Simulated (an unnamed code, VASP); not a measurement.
# Ti9Al44O84 (glassy 29TiO2-71Al2O3 (mol %)) in two plane-wave programs

Wanted: the spread between two codes on one cell, functional and k mesh. Of the first pair: The structure shown is the start of the unnamed-code relaxation below; VASP solves that cell, so the two are compared at the walk's first step.

Calculated with the unnamed code; plane waves, with VASP 6.6.1 beside it; RPBE.

## 1. Set-up

The cell holds 137 atoms: 9 Ti, 44 Al and 84 O. Cell: a = 11.468 Å, b = 11.468 Å, c = 11.468 Å, α = 90.0°, β = 90.0°, γ = 90.0°. As first built, before any earlier steps moved the atoms or strained the cell (in the runner's words): 137 atoms (9 Ti, 44 Al, 84 O) placed at random at 3.12 g/cm^3, melted at 4000 K for 10 ps at fixed volume with the Morse and Coulomb pair potential with partial charges (Pedone, Malavasi, Menziani, Cormack and Segre, J. Phys. Chem. B 110, 11780 (2006)). Quenched from 4000 K to 300 K at 100 K/ps and fixed volume, held 10 ps at zero pressure.

## 2. The unnamed code: relaxation, RPBE

The unnamed code runs on its PAW soft_1 files.

The two programs are compared at the cell with which this relaxation starts, whose forces are those of its first step.

input.yaml

```yaml
crystal:
  lattice:
    - [11.46846, 0.0, 0.0]
    - [0.0, 11.46846, 0.0]
    - [0.0, 0.0, 11.46846]
  atoms:
    - { symbol: Ti, position: [0.41075, 0.89124, 0.32886] }
    - { symbol: Ti, position: [0.16574, 0.74177, 0.59017] }
    - { symbol: Ti, position: [0.12439, 0.51264, 0.16034] }
    - { symbol: Ti, position: [0.73396, 0.09119, 0.93746] }
    - { symbol: Ti, position: [0.78712, 0.28416, 0.18184] }
    - { symbol: Ti, position: [0.05776, 0.15998, 0.09767] }
    - { symbol: Ti, position: [0.38499, 0.60913, 0.4406] }
    - { symbol: Ti, position: [0.64202, 0.57321, 0.54656] }
    - { symbol: Ti, position: [0.82588, 0.96786, 0.58949] }
    - { symbol: Al, position: [0.91556, 0.4844, 0.01682] }
    - { symbol: Al, position: [0.25516, 0.31049, 0.26197] }
    - { symbol: Al, position: [0.60122, 0.05383, 0.15089] }
    - { symbol: Al, position: [0.50824, 0.70572, 0.70553] }
    - { symbol: Al, position: [0.22243, 0.05734, 0.8496] }
    - { symbol: Al, position: [0.91253, 0.06441, 0.31944] }
    - { symbol: Al, position: [0.53901, 0.62475, 0.08255] }
    - { symbol: Al, position: [0.53069, 0.25032, 0.31291] }
    - { symbol: Al, position: [0.7586, 0.77452, 0.73524] }
    - { symbol: Al, position: [0.37724, 0.84468, 0.84448] }
    - { symbol: Al, position: [0.14989, 0.93757, 0.23023] }
    - { symbol: Al, position: [0.28962, 0.3477, 0.49465] }
    - { symbol: Al, position: [0.18807, 0.42261, 0.93011] }
    - { symbol: Al, position: [0.6084, 0.85153, 0.98119] }
    - { symbol: Al, position: [0.77906, 0.71732, 0.17669] }
    - { symbol: Al, position: [0.91714, 0.92674, 0.09509] }
    - { symbol: Al, position: [0.07614, 0.12794, 0.66567] }
    - { symbol: Al, position: [0.87753, 0.54021, 0.28766] }
    - { symbol: Al, position: [0.65732, 0.11678, 0.43232] }
    - { symbol: Al, position: [0.67766, 0.5558, 0.86389] }
    - { symbol: Al, position: [0.53028, 0.36858, 0.88262] }
[... 101 atom lines left out ...]
    - { symbol: O, position: [0.4408, 0.06494, 0.6337] }
    - { symbol: O, position: [0.49274, 0.93315, 0.19031] }
    - { symbol: O, position: [0.83838, 0.38908, 0.30166] }
    - { symbol: O, position: [0.55518, 0.23723, 0.45322] }
    - { symbol: O, position: [0.5958, 0.44, 0.60645] }
    - { symbol: O, position: [0.08012, 0.41786, 0.03759] }
kpoints:
  mp_grid: { grid: [1, 1, 1] }
hamiltonian:
  xc: rpbe
  pseudopotentials: { kind: paw, paw: { folder: soft_1 } }
scf:
  occupations: { method: fixed }
output:
  forces: true
relax:
  f_tol: 0.05
  max_steps: 120
```

Started as:

```sh
$ dft run input.yaml --threads 4 --pin off --max-ram 8192MiB --backend cpu --events-out ev --progress --plain --runs-dir out
```

Numbers of over 12 decimals in the logs are rounded to 6 here.

The log of the run:

```text
Engine: dft, x86_64-unknown-linux-gnu
Pseudopotentials: kind: paw
Pseudopotential: Ti, paw, valence charge 12, recommended cutoff 420 eV (normal), soft_1/Ti.paw
Pseudopotential: Al, paw, valence charge 3, recommended cutoff 420 eV (normal), soft_1/Al.paw
Pseudopotential: O, paw, valence charge 6, recommended cutoff 420 eV (normal), soft_1/O.paw
Functional definition: RPBE
  parameter kappa = 0.804
  parameter beta = 0.066725
  exchange = rpbe_x(kappa = kappa, mu = beta*pi^2/3)
  correlation = pbe_c(beta = beta)
Crystal: 137 atoms, lattice volume = 1508.396 Å³
Basis set: ecut = 420 eV, 29423 PW (Γ), exchange–correlation on 160×160×160 points (8 copies of the dense FFT grid, shifted against one another)
Bands: 509, of which v1, the nominal top of the filled ones, is band 372 counted from 1 (371 counted from 0)
Symmetry: 1 space group operations
Space group: P1 (ITA 1), of the structure as read, at distance tolerance 1.1e-4 Å
k-points: 1
Non-local potential: Ti, projectors of the file, l = 0: 3, l = 1: 2, l = 2: 3, l = 3: 1
Non-local potential: Al, projectors of the file, l = 0: 2, l = 1: 2, l = 2: 1
Non-local potential: O, projectors of the file, l = 0: 2, l = 1: 2, l = 2: 1
PAW form: soft (Blöchl's): semilocal exchange-correlation on the pseudo side does not see the compensation charge
PAW frozen core: Ti, regenerated for the run's functional, and the local potential with it (the file was generated under x = pbe(κ = 0.804, μ = 0.219515), c = pbe(β = 0.066725))
PAW frozen core: Al, regenerated for the run's functional, and the local potential with it (the file was generated under x = pbe(κ = 0.804, μ = 0.219515), c = pbe(β = 0.066725))
PAW frozen core: O, regenerated for the run's functional, and the local potential with it (the file was generated under x = pbe(κ = 0.804, μ = 0.219515), c = pbe(β = 0.066725))
PAW one-centre angular grid: Ti, 590 points (default); XC on 64 Gauss nodes
PAW one-centre angular grid: Al, 110 points (default); XC on 64 Gauss nodes
PAW one-centre angular grid: O, 110 points (default); XC on 64 Gauss nodes
Initial density: superposition of atomic densities (chi_scale 0.1, normalization cell, long waves kept (reshape's long-wave potential 0.64 eV rms))
Initial wavefunctions: pseudopotential atomic-orbital guess
Functional: x = rpbe, c = pbe(β = 0.066725)
SCF iter   1: F=—  HF=-94363.821952 eV  |F-HF|=—  |Δ(HF+E_count)|=         —  Δρ=1.19e-1  dr2=2.73e2  ethr=3.10e-3  ⟨swp⟩=5.0  Hψ=1470  notcnv=0  defer=131
preconditioner: auto → Resta (q_TF=auto, 2.425 Å⁻¹)  ε∞=4.0  [insulator: Δε(μ)=0.133 eV  Ē_g=14.325 eV  n_scr=364 (ndim 8)  ℏωp=24.8 eV  f_vac=0.009  ε∞_Penn≈4.0]
SCF iter   2: F=—  HF=-94298.542325 eV  |F-HF|=—  |Δ(HF+E_count)|=    6.53e1  Δρ=4.91e-2  dr2=3.61e1  ethr=3.10e-3  ⟨swp⟩=3.0  Hψ=901  notcnv=0  defer=131
SCF iter   3: F=—  HF=-94294.418665 eV  |F-HF|=—  |Δ(HF+E_count)|=    4.12e0  Δρ=3.51e-2  dr2=1.73e1  ethr=3.10e-3  ⟨swp⟩=3.0  Hψ=761  notcnv=0  defer=114
automatic band count: iteration 3 solves 488 bands in place of 509: the levels show a gap, and the empty bands left out lie too high to hold charge; the band table lists the bands solved (type scf.n_extra_bands for more)
SCF iter   4: F=—  HF=-94293.033678 eV  |F-HF|=—  |Δ(HF+E_count)|=    1.38e0  Δρ=1.55e-2  dr2=4.00e0  ethr=2.33e-3  ⟨swp⟩=2.0  Hψ=845  notcnv=0  defer=111
SCF iter   5: F=—  HF=-94293.135825 eV  |F-HF|=—  |Δ(HF+E_count)|=   1.02e-1  Δρ=5.48e-3  dr2=5.03e-1  ethr=5.38e-4  ⟨swp⟩=3.0  Hψ=757  notcnv=0  defer=112
SCF iter   6: F=—  HF=-94293.250480 eV  |F-HF|=—  |Δ(HF+E_count)|=   1.15e-1  Δρ=2.17e-3  dr2=8.29e-2  ethr=6.76e-5  ⟨swp⟩=2.0  Hψ=784  notcnv=0  defer=112
SCF iter   7: F=—  HF=-94293.324862 eV  |F-HF|=—  |Δ(HF+E_count)|=   7.44e-2  Δρ=1.15e-3  dr2=2.48e-2  ethr=1.11e-5  ⟨swp⟩=4.0  Hψ=665  notcnv=0  defer=114
SCF iter   8: F=—  HF=-94293.349857 eV  |F-HF|=—  |Δ(HF+E_count)|=   2.50e-2  Δρ=6.24e-4  dr2=7.09e-3  ethr=3.34e-6  ⟨swp⟩=2.0  Hψ=840  notcnv=0  defer=114
SCF iter   9: F=—  HF=-94293.353641 eV  |F-HF|=—  |Δ(HF+E_count)|=   3.78e-3  Δρ=2.37e-4  dr2=1.08e-3  ethr=9.53e-7  ⟨swp⟩=3.0  Hψ=663  notcnv=0  defer=114
SCF iter  10: F=—  HF=-94293.354911 eV  |F-HF|=—  |Δ(HF+E_count)|=   1.27e-3  Δρ=1.52e-4  dr2=3.90e-4  ethr=1.45e-7  ⟨swp⟩=2.0  Hψ=734  notcnv=0  defer=114
SCF iter  11: F=—  HF=-94293.355092 eV  |F-HF|=—  |Δ(HF+E_count)|=   1.81e-4  Δρ=8.15e-5  dr2=1.12e-4  ethr=5.24e-8  ⟨swp⟩=2.0  Hψ=748  notcnv=0  defer=114
SCF iter  12: F=-94293.355126 eV  HF=-94293.355119 eV  |F-HF|=6.54e-6  |Δ(HF+E_count)|=   2.73e-5  Δρ=2.70e-5  dr2=1.34e-5  ethr=8.40e-9  ⟨swp⟩=2.0  Hψ=1593  notcnv=0
SCF 1 converged in 12 iterations: F = -94293.355126 eV  dr2 = 1.34e-5
[...]
- { symbol: Al, position: [0.946514, 0.550386, 0.790136] }
    - { symbol: Al, position: [0.305213, -0.00383984, 0.629647] }
    - { symbol: Al, position: [0.091087, 0.395278, 0.666240] }
    - { symbol: Al, position: [0.526452, 0.118542, 0.751971] }
    - { symbol: Al, position: [0.056678, 0.395938, 0.417011] }
    - { symbol: Al, position: [0.958037, 0.940406, 0.834126] }
    - { symbol: Al, position: [0.891098, 0.221467, 0.532778] }
    - { symbol: Al, position: [0.651173, 0.480344, 0.274657] }
    - { symbol: Al, position: [0.527244, 0.316289, 0.586190] }
    - { symbol: Al, position: [0.131513, 0.705491, 0.881744] }
    - { symbol: Al, position: [0.559471, 0.926937, 0.589402] }
    - { symbol: Al, position: [0.385017, 0.581339, 0.910569] }
    - { symbol: Al, position: [0.965677, 0.803396, 0.380421] }
    - { symbol: Al, position: [0.951614, 0.264494, 0.848515] }
    - { symbol: Al, position: [0.184038, 0.106711, 0.410606] }
    - { symbol: Al, position: [0.390397, 0.975174, 0.073720] }
    - { symbol: Al, position: [0.435654, 0.404187, 0.150823] }
    - { symbol: Al, position: [0.732895, 0.305169, 0.732604] }
    - { symbol: Al, position: [0.940524, 0.602361, 0.537151] }
    - { symbol: Al, position: [0.274127, 0.747058, 0.085696] }
    - { symbol: Al, position: [0.389392, 0.204233, 0.993477] }
    - { symbol: Al, position: [0.316284, 0.309026, 0.778442] }
    - { symbol: Al, position: [0.876368, 0.719011, 0.932014] }
    - { symbol: O, position: [0.620221, 0.334166, 0.228999] }
    - { symbol: O, position: [0.860296, 0.670573, 0.766702] }
    - { symbol: O, position: [0.395104, 0.727139, 0.318041] }
    - { symbol: O, position: [0.281849, 0.887582, 0.153324] }
    - { symbol: O, position: [0.501796, 0.912512, 0.445934] }
    - { symbol: O, position: [0.376653, 0.319532, 0.621096] }
    - { symbol: O, position: [0.607688, 0.228866, 0.683772] }
    - { symbol: O, position: [0.239471, 0.801122, 0.942231] }
    - { symbol: O, position: [0.721724, 0.793602, 0.884937] }
    - { symbol: O, position: [0.920174, 0.185613, 0.203650] }
    - { symbol: O, position: [0.149195, 0.705949, 0.726646] }
    - { symbol: O, position: [0.889593, 0.927949, 0.440180] }
    - { symbol: O, position: [0.514456, 0.524581, 0.198170] }
    - { symbol: O, position: [0.00994499, 0.606890, 0.921046] }
    - { symbol: O, position: [0.682284, 0.968013, 0.051078] }
    - { symbol: O, position: [1.014337, 0.257836, 0.455929] }
    - { symbol: O, position: [0.292935, 0.069053, 0.984755] }
    - { symbol: O, position: [0.857672, 0.712813, 0.315728] }
    - { symbol: O, position: [0.036678, 0.195993, 0.954756] }
    - { symbol: O, position: [0.811094, 0.151415, 0.412034] }
    - { symbol: O, position: [0.808242, 0.206068, 0.834966] }
    - { symbol: O, position: [0.606893, 0.106627, 0.296769] }
    - { symbol: O, position: [0.273327, 0.859814, 0.561996] }
    - { symbol: O, position: [0.871285, 0.780090, 0.077936] }
[...]
- { symbol: O, position: [0.669292, 0.406130, 0.834691] }
    - { symbol: O, position: [0.800088, 0.579900, 0.964331] }
    - { symbol: O, position: [0.451713, 0.054333, 0.630742] }
    - { symbol: O, position: [0.495439, 0.934332, 0.198940] }
    - { symbol: O, position: [0.802619, 0.408585, 0.303785] }
    - { symbol: O, position: [0.555779, 0.244237, 0.453590] }
    - { symbol: O, position: [0.604506, 0.442294, 0.610226] }
    - { symbol: O, position: [0.074231, 0.416090, 0.031972] }
```

It took 1.7 min on 4 threads of AMD EPYC 9R14 (Zen 4), shared host; peak memory 2.3 GiB.

## 3. VASP: single point, RPBE, start cell, pair 1

The same cell, functional and mesh now go to VASP, with its own data sets.

Lines of VASP's logs that name or quote its potential files are left out.

INCAR

```
SYSTEM = Ti9Al44O84
PREC = Accurate
ENCUT = 520
EDIFF = 1E-06
NELM = 120
ISMEAR = 0
SIGMA = 0.01
LREAL = Auto
ALGO = Normal
GGA = RP
NBANDS = 467
LASPH = .TRUE.
LORBIT = 11
LWAVE = .FALSE.
LCHARG = .FALSE.
ISIF = 2
GGA_COMPAT = .FALSE.
EFERMI = MIDGAP
```

POSCAR

```
Ti9Al44O84
1.0
   11.4684600000      0.0000000000      0.0000000000
    0.0000000000     11.4684600000      0.0000000000
    0.0000000000      0.0000000000     11.4684600000
Ti Al O
9 44 84
Direct
    0.4107526207      0.8912443345      0.3288584518
    0.1657415207      0.7417735250      0.5901664216
    0.1243933362      0.5126407556      0.1603441090
    0.7339607933      0.0911892268      0.9374580371
    0.7871239905      0.2841619537      0.1818378405
    0.0577584087      0.1599778872      0.0976678647
    0.3849863016      0.6091314789      0.4405996969
    0.6420216838      0.5732068647      0.5465598694
    0.8258824637      0.9678631656      0.5894862955
    0.9155632055      0.4843980796      0.0168200438
    0.2551606755      0.3104863251      0.2619706569
    0.6012228320      0.0538258842      0.1508920989
    0.5082373745      0.7057181173      0.7055262869
    0.2224274227      0.0573398695      0.8495996847
    0.9125287964      0.0644114380      0.3194413199
    0.5390087248      0.6247482225      0.0825481364
    0.5306902583      0.2503213160      0.3129103646
    0.7586022884      0.7745242169      0.7352425696
    0.3772433265      0.8446818492      0.8444812991
    0.1498893487      0.9375713915      0.2302314347
    0.2896204024      0.3477014351      0.4946522898
    0.1880723305      0.4226112312      0.9301074425
    0.6083990353      0.8515267089      0.9811866632
    0.7790583914      0.7173238604      0.1766932962
    0.9171414471      0.9267416898      0.0950868730
    0.0761392550      0.1279421997      0.6656691483
    0.8775284563      0.5402120250      0.2876584999
    0.6573158035      0.1167811546      0.4323161087
    0.6776585522      0.5558026099      0.8638910542
    0.5302804387      0.3685760773      0.8826206832
[... 101 atom lines left out ...]
    0.4408002469      0.0649433315      0.6337032173
    0.4927427048      0.9331505712      0.1903132591
    0.8383776026      0.3890757783      0.3016621238
    0.5551835207      0.2372332467      0.4532169097
    0.5957992616      0.4399980468      0.6064458524
    0.0801240969      0.4178590674      0.0375900513
```

KPOINTS

```
Automatic mesh
0
Gamma
1 1 1
0 0 0
```

Potentials, in the order of the species: Ti_sv, Al and O (PBE family, release 64).

Started as:

```sh
$ export OMP_NUM_THREADS=3
$ mpirun -np 1 vasp_gam
```

The log of the run:

```text
[banner, memory and clock lines left out]
running    1 mpi-ranks, on    1 nodes
[...]
Offloading initialized ...    1 GPUs detected
[...]
|                                                                             |
|               ----> ADVICE to this user running VASP <----                  |
|                                                                             |
|     You enforced a specific xc type in the INCAR file but a different       |
|     [... a line on the potential file left out ...]
|     I HOPE YOU KNOW WHAT YOU ARE DOING!                                     |
|                                                                             |

 LDA part: xc-table for (Slater+PW92), standard interpolation
 POSCAR, INCAR and KPOINTS ok, starting setup
[...]
entering main loop
       N       E                     dE             d eps       ncg     rms          rms(c)
DAV:   1     0.930590415369E+04    0.93059E+04   -0.42665E+05   934   0.169E+03
DAV:   2     0.166525215976E+03   -0.91394E+04   -0.86110E+04  1094   0.458E+02
DAV:   3    -0.109362052038E+04   -0.12601E+04   -0.12404E+04  1078   0.187E+02
DAV:   4    -0.117564646210E+04   -0.82026E+02   -0.81672E+02  1316   0.477E+01
[...]
DAV:  18    -0.983033629612E+03   -0.66672E-05   -0.56037E-05  1124   0.218E-02    0.949E-03
DAV:  19    -0.983033631395E+03   -0.17827E-05   -0.24847E-05  1324   0.120E-02    0.739E-03
DAV:  20    -0.983033631030E+03    0.36495E-06   -0.37294E-06   868   0.446E-03
   1 F= -.98303363E+03 E0= -.98303363E+03  d E =0.000000E+00
```

Parts of OUTCAR (step 3):

```text
  Total      140.9328321    166.0239602    162.1612469     11.9136922      7.4043765    -13.4976556
  in kB      149.6950533    176.3461728    172.2433029     12.6544025      7.8647290    -14.3368457
  external PRESSURE =     166.0948430 kB  Pullay stress =       0.0000000 kB

 POSITION                                       TOTAL-FORCE (eV/Angst)
 -----------------------------------------------------------------------------------
      4.71070     10.22120      3.77150         0.665860      1.507585      0.205654
      1.90080      8.50700      6.76830         0.436963      1.334726     -1.885312
      1.42660      5.87920      1.83890         1.901714      0.974091     -0.575681
[...]
9.25560      1.72370      4.62660        -0.677945     -0.460707     -0.794428
      9.26200      2.32740      9.47040         0.621230      0.352966      0.627148
      6.88680      1.29820      3.34940         0.191056     -0.897578     -0.711909
      2.94110      9.94100      6.64140         0.026622     -0.255122     -0.829839
      9.96050      9.00030      0.85640        -0.369380     -0.677703      0.045323
      0.24550      2.95080      8.13990        -0.736157      0.972063      0.200910
      4.61970      7.97470      9.22180        -1.607344      0.217273      0.676051
      0.91630      9.52950      3.52750         0.863993     -0.103327     -0.653588
      2.91230      7.25290      5.99000         0.393429     -1.114976     -0.452377
      0.76480      0.65570      3.87980        -0.164519     -0.067281     -0.720035
[...]
-----------------------------------------------------------------------------------
    total drift:                                0.022825      0.007988      0.019167

  FREE ENERGIE OF THE ION-ELECTRON SYSTEM (eV)
  ---------------------------------------------------
  free  energy   TOTEN  =      -983.0336310302 eV

  energy  without entropy=     -983.0336310302  energy(sigma->0) =     -983.03363103

[... 3 further parts left out ...]
[key lines of the parts left out:]
E-fermi :   5.8497
```

This run has no spin polarisation, so a moment on Ti, if there is one, isn't seen. The PAW data sets were made with PBE, which is usual practice but a small mismatch for other functionals.

## 4. Side by side

Known differences besides the potentials themselves: fixed occupations in the unnamed code, narrow Gaussian smearing in VASP; the cutoff is 420 eV in the unnamed code and 520 eV in VASP (PREC = Accurate, projectors in real space); the unnamed code makes its cores anew for this functional, VASP keeps those of its PBE data sets. Total energies have different zeros and are not compared.

Forces on 10 of the 137 atoms, those with the largest forces and the largest differences (eV/Å; atoms numbered as in POSCAR):

| atom | unnamed code x, y, z | VASP x, y, z |
| --- | --- | --- |
| Ti5 | 3.128, 1.973, -1.064 | 3.128, 1.938, -1.060 |
| Al10 | 2.664, 2.299, -0.842 | 2.656, 2.292, -0.834 |
| Al21 | 1.827, 2.343, 2.252 | 1.823, 2.354, 2.245 |
| Al41 | 0.659, -1.863, 3.441 | 0.658, -1.856, 3.412 |
| O64 | -0.265, -0.756, 1.294 | -0.277, -0.768, 1.403 |
| O72 | -0.248, 0.209, -1.354 | -0.289, 0.258, -1.464 |
| O84 | -2.806, -3.852, 2.164 | -2.781, -3.809, 2.129 |
| O90 | -0.547, -1.560, -0.395 | -0.568, -1.660, -0.388 |
| O106 | 2.703, 1.543, 1.523 | 2.743, 1.613, 1.524 |
| O135 | 0.122, 0.208, 3.473 | 0.117, 0.224, 3.510 |

The forces differ by 25 meV/Å r.m.s., which is 2.3 % of the r.m.s. force of 1.082 eV/Å (both taken over all components).

## 5. The unnamed code: relaxation, RPBE

This run makes the geometry at which the two programs are then compared.

The structure compared here is the end of the unnamed-code relaxation.

This is the run of step 2 again, met here at its other cell.

[end of part 1 of 2]

[Lines on the potential files, build, host, timing and source positions are cut from VASP's logs without a mark.]

[Logs are printed without paths, hosts, clocks, repeated set-up lines and the standing remarks that a program may print on its own settings, such as how far it seeks lower states.]

[Hosts, paths, dates, database ids (printed as entryN), source tags and the programs' standing remarks are cut or masked in the printed files.]

[VASP runs that did not converge can be left out without a line of their own.]
